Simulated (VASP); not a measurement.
# AlInSb₂: relaxed cell and band gap, by functional

AlInSb₂, P-4m2 (no. 115), 4 atoms in the cell.

| Functional | Volume (Å³/atom) | Change from the starting volume (fraction) | Gap, path and mesh (eV) | Time (s) |
|---|---|---|---|---|
| LDA | 30.98 | -0.039 | 0.57 | 151 |
| LDA (PW92) | 30.97 | -0.039 | 0.57 | 149 |
| LDA (VWN5) | 30.87 | -0.042 | 0.55 | 149 |
| LDA (Hedin-Lundqvist) | 31.00 | -0.038 | 0.57 | 214 |
| LDA (Wigner) | 31.92 | -0.010 | 0.38 | 174 |
| PBEsol | 31.81 | -0.013 | 0.50 | 146 |

Limits: Spin-orbit coupling is left out, and with elements this heavy it changes the gap.

## Input of the first row

INCAR.step1:
```
SYSTEM = AlInSb2
  PREC = Accurate
  ENCUT = 600
  EDIFF = 1E-7
  ISMEAR = 0
  SIGMA = 0.02
  LREAL = .FALSE.
  LASPH = .TRUE.
  GGA_COMPAT = .FALSE.
  ALGO = Normal
  NELM = 150
  ISIF = 3
  LWAVE = .FALSE.
  LCHARG = .FALSE.
  GGA = CA
  IBRION = 2
  EDIFFG = -0.005
  NSW = 60
  KPAR = 2
```

INCAR.step2, as INCAR.step1 but for:
```
- NSW = 60
+ NSW = 40
```

INCAR.step3, as INCAR.step2 but for:
```
- ISIF = 3
- IBRION = 2
- EDIFFG = -0.005
- NSW = 40
+ ISIF = 2
+ NBANDS = 21
```

KPOINTS:
```
k-points
0
Gamma
  5 5 3
```

KPOINTS_OPT:
```
path GXMGZRAZ,XR,MA
8
line-mode
reciprocal
 0.0000000000  0.0000000000  0.0000000000  G
 0.0000000000  0.5000000000  0.0000000000  X

 0.0000000000  0.5000000000  0.0000000000  X
 0.5000000000  0.5000000000  0.0000000000  M

 0.5000000000  0.5000000000  0.0000000000  M
 0.0000000000  0.0000000000  0.0000000000  G

 0.0000000000  0.0000000000  0.0000000000  G
 0.0000000000  0.0000000000  0.5000000000  Z

 0.0000000000  0.0000000000  0.5000000000  Z
 0.0000000000  0.5000000000  0.5000000000  R

 0.0000000000  0.5000000000  0.5000000000  R
 0.5000000000  0.5000000000  0.5000000000  A

 0.5000000000  0.5000000000  0.5000000000  A
 0.0000000000  0.0000000000  0.5000000000  Z

 0.0000000000  0.5000000000  0.0000000000  X
 0.0000000000  0.5000000000  0.5000000000  R

 0.5000000000  0.5000000000  0.0000000000  M
 0.5000000000  0.5000000000  0.5000000000  A
```

POSCAR.step1:
```
AlInSb2
1.0
    4.5061655400      0.0000000000      0.0000000000
    0.0000000000      4.5061655400      0.0000000000
    0.0000000000      0.0000000000      6.3488229900
Sb In Al
2 1 1
Direct
    0.5000000000      0.0000000000      0.7666346300
    0.0000000000      0.5000000000      0.2333653700
    0.5000000000      0.5000000000      0.5000000000
    0.0000000000      0.0000000000      0.0000000000
```

Commands (each step's output is kept before the next begins):
```
cat potpaw_LDA.64/Sb/POTCAR potpaw_LDA.64/In_d/POTCAR potpaw_LDA.64/Al/POTCAR > POTCAR
cp INCAR.step1 INCAR
cp POSCAR.step1 POSCAR
mpirun -np 2 vasp_std > vasp.out
cp CONTCAR POSCAR
rm WAVECAR CHG
cp INCAR.step2 INCAR
mpirun -np 2 vasp_std > vasp.out
cp CONTCAR POSCAR
rm WAVECAR CHG
cp INCAR.step3 INCAR
mpirun -np 2 vasp_std > vasp.out
```

Changes of the last row against the first:
```
(all steps)
- GGA = CA
+ GGA = PS
- cat potpaw_LDA.64/Sb/POTCAR potpaw_LDA.64/In_d/POTCAR potpaw_LDA.64/Al/POTCAR > POTCAR
+ cat potpaw_PBE.64/Sb/POTCAR potpaw_PBE.64/In_d/POTCAR potpaw_PBE.64/Al/POTCAR > POTCAR
```

VASP 6.6.1 took 151 s on 2 cores (AMD EPYC 7R43 (Zen 3)), a shared host.
